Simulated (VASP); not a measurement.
# CsCdCl3 (P4/mmm) in VASP: single point with r2SCAN

Aim: the single point of CsCdCl3 with r2SCAN.

Program: VASP 6.6.1. These are calculated values, not measurements. Logs are shortened: lines on timing, memory, paths and dates and some standing lists are left out, and cuts for length are marked.

### Step 1. The cell of the first run

The structure is tetragonal, space group P4/mmm (No. 123). Conventional cell: a = 5.044 Å, b = 5.044 Å, c = 5.356 Å, α = 90.00°, β = 90.00°, γ = 90.00°. Within 4.7 Å of Cs (site symmetry 4/mmm) lie 12 Cl at 3.57 to 3.68 Å and 8 Cd at 4.46 Å. Cd (site symmetry 4/mmm) has 6 Cl at 2.52 to 2.68 Å within 3.3 Å. Cl (site symmetry mmm) has 2 Cd at 2.52 Å within 3.3 Å. Within 3.7 Å of Cl (site symmetry 4/mmm) lie 2 Cd at 2.68 Å and 4 Cs at 3.57 Å and 8 Cl at 3.68 Å.

### Step 2. Single point, r2SCAN (strain -0.030 along x and y, +0.030 along z)

File POSCAR:

```
CsCdCl3
1.0
    5.0440000000      0.0000000000      0.0000000000
    0.0000000000      5.0440000000      0.0000000000
    0.0000000000      0.0000000000      5.3560000000
Cs Cd Cl
1 1 3
Direct
    0.0000000000      0.0000000000      0.0000000000
    0.5000000000      0.5000000000      0.5000000000
    0.0000000000      0.5000000000      0.5000000000
    0.5000000000      0.0000000000      0.5000000000
    0.5000000000      0.5000000000      0.0000000000
```

File INCAR.step1:

```
SYSTEM = CsCdCl3
  PREC = Accurate
  ENCUT = 550
  ISMEAR = 0
  SIGMA = 0.05
  LREAL = .FALSE.
  LASPH = .TRUE.
  NELM = 120
  NBANDS = 29
  GGA = PE
  ALGO = Normal
  EDIFF = 1E-5
  LWAVE = .TRUE.
  LCHARG = .FALSE.
  GGA_COMPAT = .FALSE.
```

File INCAR.step2:

```
SYSTEM = CsCdCl3
  PREC = Accurate
  ENCUT = 550
  EDIFF = 1E-6
  ISMEAR = 0
  SIGMA = 0.05
  LREAL = .FALSE.
  LASPH = .TRUE.
  NELM = 120
  ALGO = Normal
  ISIF = 2
  LWAVE = .FALSE.
  LCHARG = .FALSE.
  METAGGA = R2SCAN
  LMIXTAU = .TRUE.
  NBANDS = 29
  ISTART = 1
  GGA_COMPAT = .FALSE.
```

File KPOINTS:

```
Automatic mesh
0
G
  6 6 6
  0 0 0
```

Potentials or basis: VASP PAW PBE potentials, release 64 (Cs_sv, Cd, Cl).

The run is started by

```sh
$ cat potpaw_PBE.64/Cs_sv/POTCAR potpaw_PBE.64/Cd/POTCAR potpaw_PBE.64/Cl/POTCAR > POTCAR
$ cp INCAR.step1 INCAR
$ mpirun -np 1 vasp_std > vasp.out
$ cp INCAR.step2 INCAR
$ mpirun -np 1 vasp_std > vasp.out
```

OUTCAR:

```text
SYSTEM = CsCdCl3
   PREC = Accurate
   ENCUT = 550
   EDIFF = 1E-6
   ISMEAR = 0
   LREAL = .FALSE.
   LASPH = .TRUE.
   NELM = 120
   ISIF = 2
   METAGGA = R2SCAN
   ISTART = 1

 ion  position               nearest neighbor table
   1  0.000  0.000  0.000-
   2  0.500  0.500  0.500-   3 2.52   4 2.52   4 2.52   3 2.52   5 2.68   5 2.68
   3  0.000  0.500  0.500-   2 2.52   2 2.52
   4  0.500  0.000  0.500-   2 2.52   2 2.52
   5  0.500  0.500  0.000-   2 2.68   2 2.68

  LATTYP: Found a simple tetragonal cell.
 ALAT       =     5.0440000000
 C/A-ratio  =     1.0618556701

  Lattice vectors:

 A1 = (   5.0440000000,   0.0000000000,   0.0000000000)
 A2 = (   0.0000000000,   5.0440000000,   0.0000000000)
 A3 = (   0.0000000000,   0.0000000000,   5.3560000000)

Analysis of symmetry for initial positions (statically):
=====================================================================
 Subroutine PRICEL returns:
 Original cell was already a primitive cell.

 Routine SETGRP: Setting up the symmetry group for a
 simple tetragonal supercell.

 Subroutine GETGRP returns: Found 16 space group operations
 (whereof 16 operations were pure point group operations)
 out of a pool of 16 trial point group operations.

The static configuration has the point symmetry D_4h.

Analysis of symmetry for dynamics (positions and initial velocities):
=====================================================================
 Subroutine PRICEL returns:
 Original cell was already a primitive cell.

 Routine SETGRP: Setting up the symmetry group for a
 simple tetragonal supercell.

 Subroutine GETGRP returns: Found 16 space group operations
 (whereof 16 operations were pure point group operations)
 out of a pool of 16 trial point group operations.

The dynamic configuration has the point symmetry D_4h.

 Subroutine INISYM returns: Found 16 space group operations
 (whereof 16 operations are pure point group operations),
 and found     1 'primitive' translations

----------------------------------------------------------------------------------------

                                     Primitive cell

  volume of cell :     136.2670

  direct lattice vectors                    reciprocal lattice vectors
     5.044000000  0.000000000  0.000000000     0.198255353  0.000000000  0.000000000
     0.000000000  5.044000000  0.000000000     0.000000000  0.198255353  0.000000000
     0.000000000  0.000000000  5.356000000     0.000000000  0.000000000  0.186706497

  length of vectors
     5.044000000  5.044000000  5.356000000     0.198255353  0.198255353  0.186706497

  position of ions in fractional coordinates (direct lattice)
     0.000000000  0.000000000  0.000000000
     0.500000000  0.500000000  0.500000000
     0.000000000  0.500000000  0.500000000
     0.500000000  0.000000000  0.500000000
     0.500000000  0.500000000  0.000000000

  ion indices of the primitive-cell ions
   primitive index   ion index
                 1           1
                 2           2
                 3           3
                 4           4
                 5           5

----------------------------------------------------------------------------------------

 KPOINTS: Automatic mesh

Automatic generation of k-mesh.
 Grid dimensions read from file:
 generate k-points for:    6    6    6

 Generating k-lattice:

  Cartesian coordinates                     Fractional coordinates (reciprocal lattice)
     0.033042559  0.000000000  0.000000000     0.166666667  0.000000000  0.000000000
     0.000000000  0.033042559  0.000000000     0.000000000  0.166666667  0.000000000
     0.000000000  0.000000000  0.031117750     0.000000000  0.000000000  0.166666667

  Length of vectors
     0.033042559  0.033042559  0.031117750

  Shift w.r.t. Gamma in fractional coordinates (k-lattice)
     0.000000000  0.000000000  0.000000000

 Subroutine IBZKPT returns following result:
 ===========================================

 Found     40 irreducible k-points:

 Following reciprocal coordinates:
            Coordinates               Weight
  0.000000  0.000000  0.000000      1.000000
  0.166667  0.000000  0.000000      4.000000
  0.333333  0.000000  0.000000      4.000000
  0.500000  0.000000  0.000000      2.000000
  0.166667  0.166667  0.000000      4.000000
  0.333333  0.166667  0.000000      8.000000
[... 16 lines left out ...]
  0.333333  0.000000  0.333333      8.000000
  0.500000  0.000000  0.333333      4.000000
 [... further k-points ...]
   k-points           NKPTS =     40   k-points in BZ     NKDIM =     40   number of bands    NBANDS=     29
   number of dos      NEDOS =    301   number of ions     NIONS =      5
   total plane-waves  NPLWV =  67200
   dimension x,y,z NGX =    40 NGY =   40 NGZ =   42
   dimension x,y,z NGXF=    80 NGYF=   80 NGZF=   84
   ions per type =               1   1   3
   NGX,Y,Z   is equivalent  to a cutoff of  13.18, 13.18, 13.04 a.u.
   NGXF,Y,Z  is equivalent  to a cutoff of  26.37, 26.37, 26.07 a.u.
 SYSTEM =  CsCdCl3
   PREC   = accura    normal or accurate (medium, high low for compatibility)
   ISTART =      1    job   : 0-new  1-cont  2-samecut
   ICHARG =      0    charge: 1-file 2-atom 10-const
   ISPIN  =      1    spin polarized calculation?
   LNONCOLLINEAR =      F non collinear calculations
   LSORBIT =      F    spin-orbit coupling
   LASPH  =      T    aspherical Exc in radial PAW
   ENCUT  =  550.0 eV  40.42 Ry    6.36 a.u.   9.65  9.65 10.24*2*pi/ulx,y,z
   NELM   =    120;   NELMIN=  2; NELMDL=  0     # of ELM steps
   EDIFF  = 0.1E-05   stopping-criterion for ELM
   LREAL  =      F    real-space projection
   EDIFFG = 0.1E-04   stopping-criterion for IOM
   NSW    =      0    number of steps for IOM
   IBRION =     -1    ionic relax: 0-MD 1-quasi-New 2-CG
   NFREE  =      0    steps in history (QN), initial steepest desc. (CG)
   ISIF   =      2    stress and relaxation
   ISYM   =      2    0-nonsym 1-usesym 2-fastsym
   POTIM  = 0.5000    time-step for ionic-motion
   TEBEG  =    0.0;   TEEND  =   0.0 temperature during run
   PSTRESS=    0.0 pullay stress
   NELECT =      42.0000    total number of electrons
   NUPDOWN=      -1.0000    fix difference up-down
   EMIN   =  10.00;   EMAX   =-10.00  energy-range for DOS
   EFERMI =   0.00;   METHOD = LEGACY
   ISMEAR =     0;   SIGMA  =   0.05  broadening in eV -4-tet -1-fermi 0-gaus
   EFERMI_NEDOS =   21; number of points for ismear=-14 and -15
   IALGO  =     38    algorithm
   IMIX   =      4    mixing-type and parameters
     AMIX     =   0.40;   BMIX     =  1.00
     AMIX_MAG =   1.60;   BMIX_MAG =  1.00
  volume/ion in A,a.u.               =      27.25       183.92
  Fermi-wavevector in a.u.,A,eV,Ry     =   1.105845  2.089744 16.638479  1.222894
  Thomas-Fermi vector in A             =   2.242338
   LORBIT       =      0    0 simple, 1 ext, 2 COOP (PROOUT), +10 PAW based schemes
   METAGGA = R2SCAN    functional components
   LHFCALC =     F    Hartree Fock is set to
   AEXX    =    0.0000 exact exchange contribution
   IVDW    =     0    specifies the selected vdW correction
   LEPSILON=     F    determine dielectric tensor
   LRPA    =     F    only Hartree local field effects (RPA)
 non-spin polarized calculation
 Gauss-broadening in eV      SIGMA  =   0.05
  energy-cutoff  :      550.00
  volume of cell :      136.27
 maximum number of plane-waves:      4036
 NGX is ok and might be reduce to    40
   NGX = 19   NGY = 19   NGZ = 21

 number of electron      42.0000001 magnetization

 Free energy of the ion-electron system (eV)
  ---------------------------------------------------
  ext. energy  EPLUGINS =         0.00000000
  ---------------------------------------------------
  free energy    TOTEN  =       -71.95999835 eV

  energy without entropy =      -71.95999835  energy(sigma->0) =      -71.95999835

 E-fermi :   0.3605     XC(G=0):  -9.3325

 val. band max:        0.1509416732   @ k =   0.5000   0.5000   0.5000
 cond. band min:       2.5895171216   @ k =   0.0000   0.0000   0.0000
 fundamental gap:      2.4385754485
 Fermi energy:         0.3605107005

 k-point     1 :       0.0000    0.0000    0.0000
  band No.  band energies     occupation
      1     -19.5183      2.00000
      2     -14.4787      2.00000
      3     -13.9534      2.00000
      4     -13.6423      2.00000
      5      -6.7293      2.00000
      6      -6.7078      2.00000
[... 21 lines left out ...]
     28       8.1198      0.00000
     29      11.7316      0.00000

 k-point     2 :       0.1667    0.0000    0.0000
  band No.  band energies     occupation
      1     -19.5146      2.00000
      2     -14.4332      2.00000
      3     -13.9618      2.00000
      4     -13.6498      2.00000
      5      -6.7518      2.00000
      6      -6.7338      2.00000
[... 21 lines left out ...]
     28       8.4385      0.00000
     29      11.4920      0.00000

 k-point     3 :       0.3333    0.0000    0.0000
  band No.  band energies     occupation
      1     -19.5070      2.00000
      2     -14.3325      2.00000
      3     -13.9856      2.00000
      4     -13.6645      2.00000
      5      -7.1727      2.00000
      6      -6.7930      2.00000
[... 21 lines left out ...]
     28       9.2461      0.00000
     29      10.5605      0.00000

 k-point     4 :       0.5000    0.0000    0.0000
  band No.  band energies     occupation
      1     -19.5031      2.00000
      2     -14.2740      2.00000
      3     -14.0043      2.00000
      4     -13.6716      2.00000
      5      -7.3886      2.00000
      6      -6.8122      2.00000
[... 597 lines left out ...]
     28       9.0205      0.00000
     29       9.7974      0.00000

 k-point    23 :       0.3333    0.0000    0.3333
  band No.  band energies     occupation
      1     -19.5015      2.00000
      2     -14.2862      2.00000
      3     -13.9867      2.00000
      4     -13.6576      2.00000
      5      -7.2201      2.00000
      6      -6.7947      2.00000
[... 21 lines left out ...]
     28       9.3956      0.00000
     29       9.4471      0.00000

 k-point    24 :       0.5000    0.0000    0.3333
  band No.  band energies     occupation
      1     -19.4983      2.00000
      2     -14.2126      2.00000
      3     -14.0156      2.00000
      4     -13.6635      2.00000
      5      -7.4086      2.00000
      6      -6.8075      2.00000
[... 21 lines left out ...]
     28       9.3148      0.00000
     29       9.9201      0.00000

 [... further k-points ...]

------------------------ aborting loop because EDIFF is reached ----------------------------------------

  FORCE on cell =-STRESS in cart. coord.  units (eV):
  Direction    XX          YY          ZZ          XY          YZ          ZX
  --------------------------------------------------------------------------------------
  -------------------------------------------------------------------------------------
  Total        3.6437279      3.6437279      0.7465409      0.0000000      0.0000000      0.0000000
  in kB       42.8416118     42.8416118      8.7775533      0.0000000      0.0000000      0.0000000
  external PRESSURE =      31.4869256 kB  Pullay stress =       0.0000000 kB

 VOLUME and BASIS-vectors are now :
 -----------------------------------------------------------------------------
  energy-cutoff  :      550.00
  volume of cell :      136.27
      direct lattice vectors                 reciprocal lattice vectors
     5.044000000  0.000000000  0.000000000     0.198255353  0.000000000  0.000000000
     0.000000000  5.044000000  0.000000000     0.000000000  0.198255353  0.000000000
     0.000000000  0.000000000  5.356000000     0.000000000  0.000000000  0.186706497

 POSITION                                       TOTAL-FORCE (eV/Angst)
 -----------------------------------------------------------------------------------
      0.00000      0.00000      0.00000         0.000000      0.000000      0.000000
      2.52200      2.52200      2.67800         0.000000      0.000000      0.000000
      0.00000      2.52200      2.67800         0.000000      0.000000      0.000000
      2.52200      0.00000      2.67800         0.000000      0.000000      0.000000
      2.52200      2.52200      0.00000         0.000000      0.000000      0.000000
 -----------------------------------------------------------------------------------
    total drift:                                0.000000      0.000000     -0.000000

  FREE ENERGIE OF THE ION-ELECTRON SYSTEM (eV)
  ---------------------------------------------------
  free  energy   TOTEN  =       -71.9599983514 eV

  energy  without entropy=      -71.9599983514  energy(sigma->0) =      -71.95999835
```

It took 21 min on 1 thread of AMD EPYC 7R13, shared host; peak memory 0.35 GiB.

What came out:

```
Free energy            : -71.9600 eV
Pressure               : 3.1 GPa
Band gap on the k mesh : 2.44 eV (least direct gap 3.27 eV)
```

Stress tensor (GPa, compression positive):
```
4.28 0.00 0.00
0.00 4.28 0.00
0.00 0.00 0.88
```

Levels at points of the mesh, in eV from the valence-band top:
| k point | band 19 | band 20 | band 21 | band 22 | band 23 | band 24 |
| --- | --- | --- | --- | --- | --- | --- |
| (0.00, 0.00, 0.00) | -0.84 | -0.83 | -0.83 | 2.44 | 6.32 | 6.53 |
| (0.50, 0.00, 0.00) | -1.26 | -1.13 | -1.12 | 5.33 | 7.79 | 8.00 |
| (0.50, 0.50, 0.00) | -1.13 | -0.52 | -0.01 | 7.36 | 8.07 | 8.07 |
| (0.00, 0.00, 0.50) | -1.15 | -1.05 | -1.05 | 4.67 | 7.48 | 7.64 |
| (0.50, 0.00, 0.50) | -1.32 | -0.60 | -0.25 | 6.91 | 7.63 | 8.26 |
| (0.50, 0.50, 0.50) | -0.51 | -0.30 | 0.00 | 6.22 | 6.55 | 6.55 |

Caveat: the cell differs from its parent crystal (strain -0.030 along x and y, +0.030 along z); the cell stands under pressure; the PAW data sets were made with another functional, which shifts forces and pressure a little; spin-orbit coupling is left out, which moves the levels of the heavy elements. A k mesh can miss the band edges.
